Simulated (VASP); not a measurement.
# TaRu (Cmmm) in VASP: single point with r2SCAN

Aim: the single point of TaRu with r2SCAN.

All numbers are computed with VASP 6.6.1; they aren't measurements. Logs are shortened: lines on timing, memory, paths and dates and some standing lists are left out, and cuts for length are marked.

### 1 The cell of the first run

The structure is orthorhombic, space group Cmmm (No. 65). Conventional cell: a = 3.275 Å, b = 4.683 Å, c = 4.162 Å, α = 90.00°, β = 90.00°, γ = 90.00°. Within 3.5 Å of Ta (site symmetry mmm) lie 8 Ru at 2.65 to 3.13 Å and 6 Ta at 2.86 to 3.28 Å. Ru (site symmetry mmm) has 8 Ta at 2.65 to 3.13 Å and 6 Ru at 2.86 to 3.28 Å within 3.5 Å.

### 2 Single point, r2SCAN (strain -0.0100 x Voigt [1, 0, 0, 0, 0, 0])

POSCAR

```
TaRu
1.0
    1.6375807800     -2.3416130000      0.0000000000
    1.6375807800      2.3416130000      0.0000000000
    0.0000000000      0.0000000000      4.1624230000
Ta Ru
1 1
Direct
    0.5000000000      0.5000000000      0.5000000000
    0.0000000000      0.0000000000      0.0000000000
```

INCAR.step1

```
SYSTEM = TaRu
PREC = Accurate ; ENCUT = 520
ISMEAR = 0 ; SIGMA = 0.15
LREAL = .False. ; LASPH = .True.
NELM = 100 ; NBANDS = 20
GGA = PE ; ALGO = Normal
EDIFF = 1E-4 ; LWAVE = .True.
LCHARG = .False.
```

INCAR.step2

```
SYSTEM = TaRu
PREC = Accurate ; ENCUT = 520
EDIFF = 1E-7 ; ISMEAR = 0
SIGMA = 0.15 ; LREAL = .False.
LASPH = .True. ; NELM = 100
ALGO = Normal ; ISIF = 2
LWAVE = .False. ; LCHARG = .True.
METAGGA = R2SCAN ; LMIXTAU = .True.
LELF = .True. ; LVHAR = .True.
NBANDS = 20 ; ISTART = 1
```

KPOINTS

```
regular mesh
0
Gamma
  18 18 12
  0 0 0
```

Potentials or basis: VASP PAW PBE potentials, release 64 (Ta_pv, Ru_pv).

Started as:

```console
$ cat potpaw_PBE.64/Ta_pv/POTCAR potpaw_PBE.64/Ru_pv/POTCAR > POTCAR
$ cp INCAR.step1 INCAR
$ mpirun -np 1 vasp_std > vasp.out
$ cp INCAR.step2 INCAR
$ mpirun -np 1 vasp_std > vasp.out
```

OUTCAR:

```text
SYSTEM = TaRu
   PREC = Accurate
   ENCUT = 520
   EDIFF = 1E-7
   ISMEAR = 0
   LREAL = .False.
   LASPH = .True.
   NELM = 100
   ISIF = 2
   METAGGA = R2SCAN
   ISTART = 1

 ion  position               nearest neighbor table
   1  0.500  0.500  0.500-   2 2.65   2 2.65   2 2.65   2 2.65   2 3.13   2 3.13   2 3.13   2 3.13

   2  0.000  0.000  0.000-   1 2.65   1 2.65   1 2.65   1 2.65   1 3.13   1 3.13   1 3.13   1 3.13

  LATTYP: Found a base centered orthorhombic cell.
 ALAT       =     3.2751615600
 B/A-ratio  =     1.4299221318
 C/A-ratio  =     1.2709061595

  Lattice vectors:

 A1 = (   1.6375807800,  -2.3416130000,   0.0000000000)
 A2 = (   1.6375807800,   2.3416130000,   0.0000000000)
 A3 = (   0.0000000000,   0.0000000000,   4.1624230000)

Analysis of symmetry for initial positions (statically):
=====================================================================
 Subroutine PRICEL returns:
 Original cell was already a primitive cell.

 Routine SETGRP: Setting up the symmetry group for a
 base centered orthorhombic supercell.

 Subroutine GETGRP returns: Found  8 space group operations
 (whereof  8 operations were pure point group operations)
 out of a pool of  8 trial point group operations.

The static configuration has the point symmetry D_2h.

Analysis of symmetry for dynamics (positions and initial velocities):
=====================================================================
 Subroutine PRICEL returns:
 Original cell was already a primitive cell.

 Routine SETGRP: Setting up the symmetry group for a
 base centered orthorhombic supercell.

 Subroutine GETGRP returns: Found  8 space group operations
 (whereof  8 operations were pure point group operations)
 out of a pool of  8 trial point group operations.

The dynamic configuration has the point symmetry D_2h.

 Subroutine INISYM returns: Found  8 space group operations
 (whereof  8 operations are pure point group operations),
 and found     1 'primitive' translations

----------------------------------------------------------------------------------------

                                     Primitive cell

  volume of cell :      31.9223

  direct lattice vectors                    reciprocal lattice vectors
     1.637580780 -2.341613000  0.000000000     0.305328449 -0.213528025  0.000000000
     1.637580780  2.341613000  0.000000000     0.305328449  0.213528025  0.000000000
     0.000000000  0.000000000  4.162423000     0.000000000  0.000000000  0.240244684

  length of vectors
     2.857415310  2.857415310  4.162423000     0.372585131  0.372585131  0.240244684

  position of ions in fractional coordinates (direct lattice)
     0.500000000  0.500000000  0.500000000
     0.000000000  0.000000000  0.000000000

  ion indices of the primitive-cell ions
   primitive index   ion index
                 1           1
                 2           2

----------------------------------------------------------------------------------------

 KPOINTS: regular mesh

Automatic generation of k-mesh.
 Grid dimensions read from file:
 generate k-points for:   18   18   12

 Generating k-lattice:

  Cartesian coordinates                     Fractional coordinates (reciprocal lattice)
     0.016962692 -0.011862668  0.000000000     0.055555556  0.000000000  0.000000000
     0.016962692  0.011862668  0.000000000     0.000000000  0.055555556  0.000000000
     0.000000000  0.000000000  0.020020390     0.000000000  0.000000000  0.083333333

  Length of vectors
     0.020699174  0.020699174  0.020020390

  Shift w.r.t. Gamma in fractional coordinates (k-lattice)
     0.000000000  0.000000000  0.000000000

 Subroutine IBZKPT returns following result:
 ===========================================

 Found    637 irreducible k-points:

 Following reciprocal coordinates:
            Coordinates               Weight
  0.000000  0.000000  0.000000      1.000000
  0.055556 -0.000000  0.000000      4.000000
  0.111111 -0.000000  0.000000      4.000000
  0.166667 -0.000000  0.000000      4.000000
  0.222222 -0.000000  0.000000      4.000000
  0.277778 -0.000000  0.000000      4.000000
[... 16 lines left out ...]
 -0.277778  0.055556  0.000000      4.000000
 -0.222222  0.055556  0.000000      4.000000
 [... further k-points ...]
   k-points           NKPTS =    637   k-points in BZ     NKDIM =    637   number of bands    NBANDS=     20
   number of dos      NEDOS =    301   number of ions     NIONS =      2
   total plane-waves  NPLWV =  18432
   dimension x,y,z NGX =    24 NGY =   24 NGZ =   32
   dimension x,y,z NGXF=    48 NGYF=   48 NGZF=   64
   ions per type =               1   1
   NGX,Y,Z   is equivalent  to a cutoff of  13.96, 13.96, 12.78 a.u.
   NGXF,Y,Z  is equivalent  to a cutoff of  27.93, 27.93, 25.56 a.u.
 SYSTEM =  TaRu
   PREC   = accura    normal or accurate (medium, high low for compatibility)
   ISTART =      1    job   : 0-new  1-cont  2-samecut
   ICHARG =      0    charge: 1-file 2-atom 10-const
   ISPIN  =      1    spin polarized calculation?
   LNONCOLLINEAR =      F non collinear calculations
   LSORBIT =      F    spin-orbit coupling
   LASPH  =      T    aspherical Exc in radial PAW
   ENCUT  =  520.0 eV  38.22 Ry    6.18 a.u.   5.31  5.31  7.74*2*pi/ulx,y,z
   NELM   =    100;   NELMIN=  2; NELMDL=  0     # of ELM steps
   EDIFF  = 0.1E-06   stopping-criterion for ELM
   LREAL  =      F    real-space projection
   EDIFFG = 0.1E-05   stopping-criterion for IOM
   NSW    =      0    number of steps for IOM
   IBRION =     -1    ionic relax: 0-MD 1-quasi-New 2-CG
   NFREE  =      0    steps in history (QN), initial steepest desc. (CG)
   ISIF   =      2    stress and relaxation
   ISYM   =      2    0-nonsym 1-usesym 2-fastsym
   POTIM  = 0.5000    time-step for ionic-motion
   TEBEG  =    0.0;   TEEND  =   0.0 temperature during run
   PSTRESS=    0.0 pullay stress
   NELECT =      25.0000    total number of electrons
   NUPDOWN=      -1.0000    fix difference up-down
   EMIN   =  10.00;   EMAX   =-10.00  energy-range for DOS
   EFERMI =   0.00;   METHOD = LEGACY
   ISMEAR =     0;   SIGMA  =   0.15  broadening in eV -4-tet -1-fermi 0-gaus
   EFERMI_NEDOS =   21; number of points for ismear=-14 and -15
   IALGO  =     38    algorithm
   IMIX   =      4    mixing-type and parameters
     AMIX     =   0.40;   BMIX     =  1.00
     AMIX_MAG =   1.60;   BMIX_MAG =  1.00
  volume/ion in A,a.u.               =      15.96       107.71
  Fermi-wavevector in a.u.,A,eV,Ry     =   1.509003  2.851602 30.981697  2.277091
  Thomas-Fermi vector in A             =   2.619383
   LORBIT       =      0    0 simple, 1 ext, 2 COOP (PROOUT), +10 PAW based schemes
   METAGGA = R2SCAN    functional components
   LHFCALC =     F    Hartree Fock is set to
   AEXX    =    0.0000 exact exchange contribution
   IVDW    =     0    specifies the selected vdW correction
   LEPSILON=     F    determine dielectric tensor
   LRPA    =     F    only Hartree local field effects (RPA)
 non-spin polarized calculation
 Gauss-broadening in eV      SIGMA  =   0.15
  energy-cutoff  :      520.00
  volume of cell :       31.92
 maximum number of plane-waves:       878
 NGX is ok and might be reduce to    24
   NGX = 11   NGY = 11   NGZ = 15

 number of electron      24.9999998 magnetization

 Free energy of the ion-electron system (eV)
  ---------------------------------------------------
  ext. energy  EPLUGINS =         0.00000000
  ---------------------------------------------------
  free energy    TOTEN  =       -74.32043350 eV

  energy without entropy =      -74.29664896  energy(sigma->0) =      -74.30854123

 E-fermi :   8.7586     XC(G=0): -14.4039

 val. band max:        8.7579718783   @ k =  -0.3889   0.2222   0.2500
 cond. band min:       8.7600584485   @ k =  -0.2222   0.0556   0.0833
 fundamental gap:      0.0020865702
 Fermi energy:         8.7586268088

 k-point     1 :       0.0000    0.0000    0.0000
  band No.  band energies     occupation
      1     -35.4975      2.00000
      2     -35.2522      2.00000
      3     -35.0642      2.00000
      4     -27.0093      2.00000
      5     -26.5448      2.00000
      6     -26.3969      2.00000
[... 12 lines left out ...]
     19      17.6573      0.00000
     20      19.8461      0.00000

 k-point     2 :       0.0556   -0.0000    0.0000
  band No.  band energies     occupation
      1     -35.4953      2.00000
      2     -35.2572      2.00000
      3     -35.0702      2.00000
      4     -27.0085      2.00000
      5     -26.5611      2.00000
      6     -26.4119      2.00000
[... 12 lines left out ...]
     19      17.6573      0.00000
     20      19.8457      0.00000

 k-point     3 :       0.1111   -0.0000    0.0000
  band No.  band energies     occupation
      1     -35.4889      2.00000
      2     -35.2732      2.00000
      3     -35.0859      2.00000
      4     -27.0060      2.00000
      5     -26.6210      2.00000
      6     -26.4417      2.00000
[... 12 lines left out ...]
     19      17.6572      0.00000
     20      19.8446      0.00000

 k-point     4 :       0.1667   -0.0000    0.0000
  band No.  band energies     occupation
      1     -35.4791      2.00000
      2     -35.3020      2.00000
      3     -35.1053      2.00000
      4     -27.0022      2.00000
      5     -26.7329      2.00000
      6     -26.4651      2.00000
[... 12 lines left out ...]
     19      17.6572      0.00000
     20      19.8398      0.00000

 k-point     5 :       0.2222   -0.0000    0.0000
  band No.  band energies     occupation
      1     -35.4670      2.00000
      2     -35.3434      2.00000
      3     -35.1227      2.00000
      4     -26.9975      2.00000
      5     -26.8794      2.00000
      6     -26.4814      2.00000
[... 12 lines left out ...]
     19      17.8055      0.00000
     20      19.5666      0.00000
[... 353 lines left out ...]
      6     -26.5239      2.00000
[... 12 lines left out ...]
     19      17.6608      0.00000
     20      19.8475      0.00000

 k-point    22 :      -0.3333    0.0556    0.0000
  band No.  band energies     occupation
      1     -35.4457      2.00000
      2     -35.4320      2.00000
      3     -35.1523      2.00000
      4     -27.1573      2.00000
      5     -26.9778      2.00000
      6     -26.5134      2.00000
[... 12 lines left out ...]
     19      18.2778      0.00000
     20      19.8518      0.00000

 k-point    23 :      -0.2778    0.0556    0.0000
  band No.  band energies     occupation
      1     -35.4582      2.00000
      2     -35.3816      2.00000
      3     -35.1440      2.00000
      4     -27.0084      2.00000
      5     -26.9820      2.00000
      6     -26.5032      2.00000
[... 12 lines left out ...]
     19      18.5802      0.00000
     20      19.1849      0.00000

 k-point    24 :      -0.2222    0.0556    0.0000
  band No.  band energies     occupation
      1     -35.4707      2.00000
      2     -35.3325      2.00000
      3     -35.1316      2.00000
      4     -26.9875      2.00000
      5     -26.8502      2.00000
      6     -26.4940      2.00000
[... 12 lines left out ...]
     19      17.6572      0.00000
     20      19.9131      0.00000

 [... further k-points ...]

------------------------ aborting loop because EDIFF is reached ----------------------------------------

  FORCE on cell =-STRESS in cart. coord.  units (eV):
  Direction    XX          YY          ZZ          XY          YZ          ZX
  --------------------------------------------------------------------------------------
  -------------------------------------------------------------------------------------
  Total       -0.0835328     -0.5281086     -0.3954227     -0.0000000      0.0000000      0.0000000
  in kB       -4.1925029    -26.5057283    -19.8462345     -0.0000000      0.0000000      0.0000000
  external PRESSURE =     -16.8481553 kB  Pullay stress =       0.0000000 kB

 VOLUME and BASIS-vectors are now :
 -----------------------------------------------------------------------------
  energy-cutoff  :      520.00
  volume of cell :       31.92
      direct lattice vectors                 reciprocal lattice vectors
     1.637580780 -2.341613000  0.000000000     0.305328449 -0.213528025  0.000000000
     1.637580780  2.341613000  0.000000000     0.305328449  0.213528025  0.000000000
     0.000000000  0.000000000  4.162423000     0.000000000  0.000000000  0.240244684

 POSITION                                       TOTAL-FORCE (eV/Angst)
 -----------------------------------------------------------------------------------
      1.63758      0.00000      2.08121         0.000000      0.000000      0.000000
      0.00000      0.00000      0.00000        -0.000000      0.000000      0.000000
 -----------------------------------------------------------------------------------
    total drift:                                0.000000     -0.000000      0.000000

  FREE ENERGIE OF THE ION-ELECTRON SYSTEM (eV)
  ---------------------------------------------------
  free  energy   TOTEN  =       -74.3204335038 eV

  energy  without entropy=      -74.2966489558  energy(sigma->0) =      -74.30854123
```

Run time: 12 min. Hardware: 1 thread of Intel Xeon Platinum 8488C (Sapphire Rapids), shared host; peak memory 0.49 GiB.

Results:

```yaml
Free_energy: -74.3204 eV
Pressure: -1.7 GPa
```

Levels at points of the mesh, in eV from the Fermi level:
```csv
k point,band 10,band 11,band 12,band 13,band 14,band 15
"(0.00, 0.00, 0.00)",-2.90,-1.80,-0.35,-0.27,0.99,2.40
"(0.50, 0.00, 0.00)",-2.87,-2.03,-1.58,-0.87,0.05,3.02
"(0.50, 0.50, 0.00)",-4.39,0.35,1.15,1.96,3.25,4.25
"(0.00, 0.00, 0.50)",-2.09,-1.34,-1.21,-0.87,-0.53,0.10
"(0.50, 0.00, 0.50)",-3.33,-0.23,0.62,0.84,1.11,2.48
"(0.50, 0.50, 0.50)",-3.13,-2.30,-1.23,0.19,1.20,1.92
```

Caveat: the cell differs from its parent crystal (strain -0.0100 x Voigt [1, 0, 0, 0, 0, 0]); the PAW data sets were made with another functional, which shifts forces and pressure a little; spin-orbit coupling is left out, which moves the levels of the heavy elements.
